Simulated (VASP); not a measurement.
# Be15B8 (a cell with a defect) in VASP: a series of runs

Runs on Be15B8 (a cell with a defect). Level: PBE. Tasks: single point.

Program: VASP 6.6.1. These are calculated values, not measurements. Logs are shortened: lines on timing, memory, paths and dates and some standing lists are left out, and cuts for length are marked.

## Step 1: The crystal as given

The cell holds a defect, 23 atoms: a = 6.636 Å, b = 6.636 Å, c = 6.636 Å, α = 60.00°, β = 60.00°, γ = 60.00°.

## Step 2: Single point, PBE

INCAR

```
SYSTEM = Be15B8
ALGO = Fast
EDIFF = 1E-6
ENCUT = 520
GGA = PE
ISIF = 2
ISMEAR = 1
LASPH = .True.
LCHARG = .False.
LREAL = Auto
LWAVE = .False.
NBANDS = 44
NELM = 60
PREC = Accurate
SIGMA = 0.15
```

KPOINTS

```
k-points
0
Gamma
  3 3 3
  0 0 0
```

POSCAR

```
Be15B8
1.0
    0.0000000000      4.6920320000      4.6920320000
    4.6920320000      0.0000000000      4.6920320000
    4.6920320000      4.6920320000      0.0000000000
Be B
15 8
Direct
    0.1257820705      0.1219366151      0.1239532254
    0.3748978055      0.3727852879      0.3748050951
    0.1257897431      0.1218805626      0.6275034995
    0.3748451630      0.3729074098      0.8765043589
    0.1258046620      0.6254954144      0.1239282895
    0.3748167105      0.8745257918      0.3748881082
    0.3739989412      0.8737133506      0.8757022544
    0.6240011790      0.1237040796      0.1256810482
    0.8740324022      0.3736519700      0.3756540876
    0.6222144265      0.1219279834      0.6274682270
    0.8731473912      0.3728519967      0.8765776747
    0.6222507647      0.6254589696      0.1239704887
    0.8731088151      0.8745740651      0.3748219322
    0.6221834165      0.6255103333      0.6275111721
    0.8732096243      0.8745154551      0.8765235403
   -0.0006393818     -0.0014028037      0.0005950514
   -0.0049262239      0.0104865014      0.4967762368
   -0.0048791227      0.4947796605      0.0125067348
   -0.0049743906      0.4947314937      0.4967851882
    0.4989016486     -0.0014122879      0.0005840753
    0.4988592363     -0.0014090910      0.5010523159
    0.4988987714      0.4990669288      0.0006057077
    0.5108236687      0.4947826443      0.4967591866
```

Potentials or basis: VASP PAW PBE potentials, release 64 (Be, B).

Run with:

```bash
cat potpaw_PBE.64/Be/POTCAR potpaw_PBE.64/B/POTCAR > POTCAR
mpirun -np 1 vasp_std > vasp.out
```

OUTCAR:

```text
SYSTEM = Be15B8
   EDIFF = 1E-6
   ENCUT = 520
   GGA = PE
   ISIF = 2
   ISMEAR = 1
   LASPH = .True.
   LREAL = Auto
   NELM = 60
   PREC = Accurate

 ion  position               nearest neighbor table
   1  0.126  0.122  0.124-  17 2.02  18 2.02  16 2.02  20 2.02   7 2.33   6 2.35  11 2.35   4 2.35
                            13 2.35   9 2.36
   2  0.375  0.373  0.375-  21 2.03  22 2.03  19 2.06  23 2.06   8 2.34   5 2.35  10 2.35   3 2.35
                            12 2.35
   3  0.126  0.122  0.628-  21 2.02  17 2.02  16 2.02  19 2.02   7 2.33  15 2.35   6 2.35   2 2.35
                            11 2.35   9 2.36
   4  0.375  0.373  0.877-  22 2.03  20 2.03  18 2.06  23 2.06   8 2.34  14 2.35   5 2.35  10 2.35
                             1 2.35
   5  0.126  0.625  0.124-  18 2.02  22 2.02  16 2.02  19 2.02   7 2.33   2 2.35  13 2.35  15 2.35
                             4 2.35   9 2.36
   6  0.375  0.875  0.375-  21 2.03  20 2.03  17 2.06  23 2.06   8 2.34   1 2.35   3 2.35  12 2.35
                            14 2.35
   7  0.374  0.874  0.876-  16 2.03  22 2.03  21 2.03  20 2.03  14 2.33   3 2.33   5 2.33  10 2.33
                             1 2.33  12 2.33
   8  0.624  0.124  0.126-  20 2.03  16 2.03  22 2.03  21 2.03   2 2.34  13 2.34  11 2.34   4 2.34
                            15 2.34   6 2.34
   9  0.874  0.374  0.376-  18 1.97  17 1.97  19 1.97  23 1.97   1 2.36  12 2.36  10 2.36   3 2.36
[... 22 lines left out ...]
  22  0.499  0.499  0.001-   5 2.02  14 2.02  12 2.02   2 2.03  11 2.03   4 2.03   7 2.03   8 2.03

  23  0.511  0.495  0.497-   9 1.97  12 2.02  14 2.02  10 2.02   6 2.06   4 2.06   2 2.06

  LATTYP: Found a face centered cubic cell.
 ALAT       =     9.3840640000

  Lattice vectors:

 A1 = (   0.0000000000,   4.6920320000,   4.6920320000)
 A2 = (   4.6920320000,   0.0000000000,   4.6920320000)
 A3 = (   4.6920320000,   4.6920320000,   0.0000000000)

Analysis of symmetry for initial positions (statically):
=====================================================================
 Subroutine PRICEL returns:
 Original cell was already a primitive cell.

 Routine SETGRP: Setting up the symmetry group for a
 face centered cubic supercell.

 Subroutine GETGRP returns: Found  1 space group operations
 (whereof  1 operations were pure point group operations)
 out of a pool of 48 trial point group operations.

The static configuration has the point symmetry C_1 .

Analysis of symmetry for dynamics (positions and initial velocities):
=====================================================================
 Subroutine PRICEL returns:
 Original cell was already a primitive cell.

 Routine SETGRP: Setting up the symmetry group for a
 face centered cubic supercell.

 Subroutine GETGRP returns: Found  1 space group operations
 (whereof  1 operations were pure point group operations)
 out of a pool of 48 trial point group operations.

The dynamic configuration has the point symmetry C_1 .

 Subroutine INISYM returns: Found  1 space group operations
 (whereof  1 operations are pure point group operations),
 and found     1 'primitive' translations

----------------------------------------------------------------------------------------

                                     Primitive cell

  volume of cell :     206.5917

  direct lattice vectors                    reciprocal lattice vectors
     0.000000000  4.692032000  4.692032000    -0.106563638  0.106563638  0.106563638
     4.692032000  0.000000000  4.692032000     0.106563638 -0.106563638  0.106563638
     4.692032000  4.692032000  0.000000000     0.106563638  0.106563638 -0.106563638

  length of vectors
     6.635535289  6.635535289  6.635535289     0.184573635  0.184573635  0.184573635

  position of ions in fractional coordinates (direct lattice)
     0.125782071  0.121936615  0.123953225
     0.374897805  0.372785288  0.374805095
     0.125789743  0.121880563  0.627503500
     0.374845163  0.372907410  0.876504359
     0.125804662  0.625495414  0.123928290
     0.374816710  0.874525792  0.374888108
[... 15 lines left out ...]
     0.498898771  0.499066929  0.000605708
     0.510823669  0.494782644  0.496759187

  ion indices of the primitive-cell ions
   primitive index   ion index
                 1           1
                 2           2
                 3           3
                 4           4
                 5           5
                 6           6
[... 15 lines left out ...]
                22          22
                23          23

----------------------------------------------------------------------------------------

 KPOINTS: k-points

Automatic generation of k-mesh.
 Grid dimensions read from file:
 generate k-points for:    3    3    3

 Generating k-lattice:

  Cartesian coordinates                     Fractional coordinates (reciprocal lattice)
    -0.035521213  0.035521213  0.035521213     0.333333333  0.000000000  0.000000000
     0.035521213 -0.035521213  0.035521213     0.000000000  0.333333333  0.000000000
     0.035521213  0.035521213 -0.035521213     0.000000000  0.000000000  0.333333333

  Length of vectors
     0.061524545  0.061524545  0.061524545

  Shift w.r.t. Gamma in fractional coordinates (k-lattice)
     0.000000000  0.000000000  0.000000000

 Subroutine IBZKPT returns following result:
 ===========================================

 Found     14 irreducible k-points:

 Following reciprocal coordinates:
            Coordinates               Weight
  0.000000  0.000000  0.000000      1.000000
  0.333333  0.000000  0.000000      2.000000
  0.000000  0.333333  0.000000      2.000000
  0.000000  0.000000  0.333333      2.000000
  0.333333  0.333333  0.333333      2.000000
  0.333333  0.333333  0.000000      2.000000
  0.000000  0.333333  0.333333      2.000000
  0.333333  0.000000  0.333333      2.000000
 -0.333333  0.333333  0.000000      2.000000
  0.000000 -0.333333  0.333333      2.000000
  0.333333  0.000000 -0.333333      2.000000
  0.333333  0.333333 -0.333333      2.000000
 -0.333333  0.333333 -0.333333      2.000000
  0.333333 -0.333333 -0.333333      2.000000
   k-points           NKPTS =     14   k-points in BZ     NKDIM =     14   number of bands    NBANDS=     44
   number of dos      NEDOS =    301   number of ions     NIONS =     23
   total plane-waves  NPLWV = 125000
   dimension x,y,z NGX =    50 NGY =   50 NGZ =   50
   dimension x,y,z NGXF=   100 NGYF=  100 NGZF=  100
   ions per type =              15   8
   NGX,Y,Z   is equivalent  to a cutoff of  12.53, 12.53, 12.53 a.u.
   NGXF,Y,Z  is equivalent  to a cutoff of  25.05, 25.05, 25.05 a.u.
 SYSTEM =  Be15B8
   PREC   = accura    normal or accurate (medium, high low for compatibility)
   ISTART =      0    job   : 0-new  1-cont  2-samecut
   ICHARG =      2    charge: 1-file 2-atom 10-const
   ISPIN  =      1    spin polarized calculation?
   LNONCOLLINEAR =      F non collinear calculations
   LSORBIT =      F    spin-orbit coupling
   LASPH  =      T    aspherical Exc in radial PAW
   ENCUT  =  520.0 eV  38.22 Ry    6.18 a.u.  12.34 12.34 12.34*2*pi/ulx,y,z
   NELM   =     60;   NELMIN=  2; NELMDL= -5     # of ELM steps
   EDIFF  = 0.1E-05   stopping-criterion for ELM
   LREAL  =      T    real-space projection
   EDIFFG = 0.1E-04   stopping-criterion for IOM
   NSW    =      0    number of steps for IOM
   IBRION =     -1    ionic relax: 0-MD 1-quasi-New 2-CG
   NFREE  =      0    steps in history (QN), initial steepest desc. (CG)
   ISIF   =      2    stress and relaxation
   ISYM   =      2    0-nonsym 1-usesym 2-fastsym
   POTIM  = 0.5000    time-step for ionic-motion
   TEBEG  =    0.0;   TEEND  =   0.0 temperature during run
   PSTRESS=    0.0 pullay stress
   NELECT =      54.0000    total number of electrons
   NUPDOWN=      -1.0000    fix difference up-down
   EMIN   =  10.00;   EMAX   =-10.00  energy-range for DOS
   EFERMI =   0.00;   METHOD = LEGACY
   ISMEAR =     1;   SIGMA  =   0.15  broadening in eV -4-tet -1-fermi 0-gaus
   EFERMI_NEDOS =   21; number of points for ismear=-14 and -15
   IALGO  =     68    algorithm
   IMIX   =      4    mixing-type and parameters
     AMIX     =   0.40;   BMIX     =  1.00
     AMIX_MAG =   1.60;   BMIX_MAG =  1.00
  volume/ion in A,a.u.               =       8.98        60.62
  Fermi-wavevector in a.u.,A,eV,Ry     =   1.046731  1.978035 14.907168  1.095646
  Thomas-Fermi vector in A             =   2.181582
   LORBIT       =      0    0 simple, 1 ext, 2 COOP (PROOUT), +10 PAW based schemes
   GGA     = PE    functional components
   LHFCALC =     F    Hartree Fock is set to
   AEXX    =    0.0000 exact exchange contribution
   IVDW    =     0    specifies the selected vdW correction
   LEPSILON=     F    determine dielectric tensor
   LRPA    =     F    only Hartree local field effects (RPA)
 non-spin polarized calculation
 RMM-DIIS sequential band-by-band and
 Methfessel and Paxton  Order N= 1 SIGMA  =   0.15
  energy-cutoff  :      520.00
  volume of cell :      206.59
 maximum number of plane-waves:      5601
 NGX is ok and might be reduce to    50
   NGX = 25   NGY = 25   NGZ = 25

 number of electron      54.0000000 magnetization

 Free energy of the ion-electron system (eV)
  ---------------------------------------------------
  ext. energy  EPLUGINS =         0.00000000
  ---------------------------------------------------
  free energy    TOTEN  =      -105.83758806 eV

  energy without entropy =     -105.81831386  energy(sigma->0) =     -105.83116333

 E-fermi :   4.3677     XC(G=0): -10.3237

 val. band max:        4.0491646695   @ k =   0.0000   0.3333   0.0000
 cond. band min:       4.4118582973   @ k =   0.3333  -0.3333  -0.3333
 fundamental gap:      0.3626936278
 Fermi energy:         4.3676554154

 k-point     1 :       0.0000    0.0000    0.0000
  band No.  band energies     occupation
      1      -6.5664      2.00000
      2      -3.4826      2.00000
      3      -3.4824      2.00000
      4      -3.4818      2.00000
      5      -3.4772      2.00000
      6      -2.5578      2.00000
[... 577 lines left out ...]
     38      10.6435      0.00000
     39      10.7755      0.00000
 [bands above 39 left out]

------------------------ aborting loop because EDIFF is reached ----------------------------------------

  FORCE on cell =-STRESS in cart. coord.  units (eV):
  Direction    XX          YY          ZZ          XY          YZ          ZX
  --------------------------------------------------------------------------------------
  -------------------------------------------------------------------------------------
  Total      -12.7159012    -12.7156340    -12.7179570     -0.0001389     -0.0065820     -0.0043794
  in kB      -98.6154218    -98.6133497    -98.6313648     -0.0010768     -0.0510451     -0.0339636
  external PRESSURE =     -98.6200454 kB  Pullay stress =       0.0000000 kB

 VOLUME and BASIS-vectors are now :
 -----------------------------------------------------------------------------
  energy-cutoff  :      520.00
  volume of cell :      206.59
      direct lattice vectors                 reciprocal lattice vectors
     0.000000000  4.692032000  4.692032000    -0.106563638  0.106563638  0.106563638
     4.692032000  0.000000000  4.692032000     0.106563638 -0.106563638  0.106563638
     4.692032000  4.692032000  0.000000000     0.106563638  0.106563638 -0.106563638

 POSITION                                       TOTAL-FORCE (eV/Angst)
 -----------------------------------------------------------------------------------
      1.15372      1.17177      1.16230         0.000870     -0.000569     -0.000287
      3.50772      3.51763      3.50815         0.011748      0.000086      0.000283
      3.51613      3.53448      1.16208         0.000655     -0.002590      0.000065
      5.86228      5.87137      3.50848        -0.000396     -0.008016     -0.000371
      3.51632      1.17175      3.52512        -0.000284     -0.000225     -0.002420
      5.86229      3.51764      5.86195        -0.000738     -0.000085     -0.008250
[... 15 lines left out ...]
      2.34448      2.34369      4.68249        -0.003269      0.001381     -0.002020
      4.65235      4.72761      4.71834         0.008799     -0.008473     -0.011178
 -----------------------------------------------------------------------------------
    total drift:                                0.001741      0.000107      0.003094

  FREE ENERGIE OF THE ION-ELECTRON SYSTEM (eV)
  ---------------------------------------------------
  free  energy   TOTEN  =      -105.8375880627 eV

  energy  without entropy=     -105.8183138638  energy(sigma->0) =     -105.83116333
```

Run time: 4.9 min. Hardware: 1 thread of Intel Xeon Platinum 8559C (Emerald Rapids), shared host; peak memory 0.37 GiB.

What came out:

- Free energy: -105.8376 eV
- Pressure: -9.9 GPa
- Largest force: 0.018 eV/Å
- Band gap on the k mesh: none (metal or under the smearing width)

Forces in eV/Å, atoms in the order of the input:
```
Be   0.001 -0.001  0.000
Be   0.012  0.000  0.000
Be   0.001 -0.003  0.000
Be   0.000 -0.008  0.000
Be   0.000  0.000 -0.002
Be  -0.001  0.000 -0.008
Be   0.000  0.001  0.000
Be   0.000  0.001  0.000
Be   0.002  0.000  0.000
Be   0.000  0.001  0.002
Be  -0.001  0.000  0.010
Be  -0.001  0.001  0.000
Be   0.000  0.011  0.000
Be  -0.003  0.000  0.000
Be  -0.008 -0.001  0.000
B    0.002 -0.003 -0.003
B   -0.009  0.009 -0.011
B   -0.010 -0.011  0.008
B    0.009  0.009  0.012
B    0.003  0.003  0.003
B   -0.002 -0.001  0.003
B   -0.003  0.001 -0.002
B    0.009 -0.008 -0.011
```

Levels at points of the mesh, in eV from the Fermi level:
| k point | band 23 | band 24 | band 25 | band 26 | band 27 | band 28 | band 29 | band 30 | band 31 | band 32 |
| --- | --- | --- | --- | --- | --- | --- | --- | --- | --- | --- |
| (0.00, 0.00, 0.00) | 0.41 | 0.42 | 0.46 | 0.46 | 0.82 | 0.82 | 0.82 | 2.55 | 2.55 | 2.55 |

Caveat: the k mesh is coarse (spacing up to 0.39 Å⁻¹), so the values aren't converged.

(Continued in part 2 of 2.)
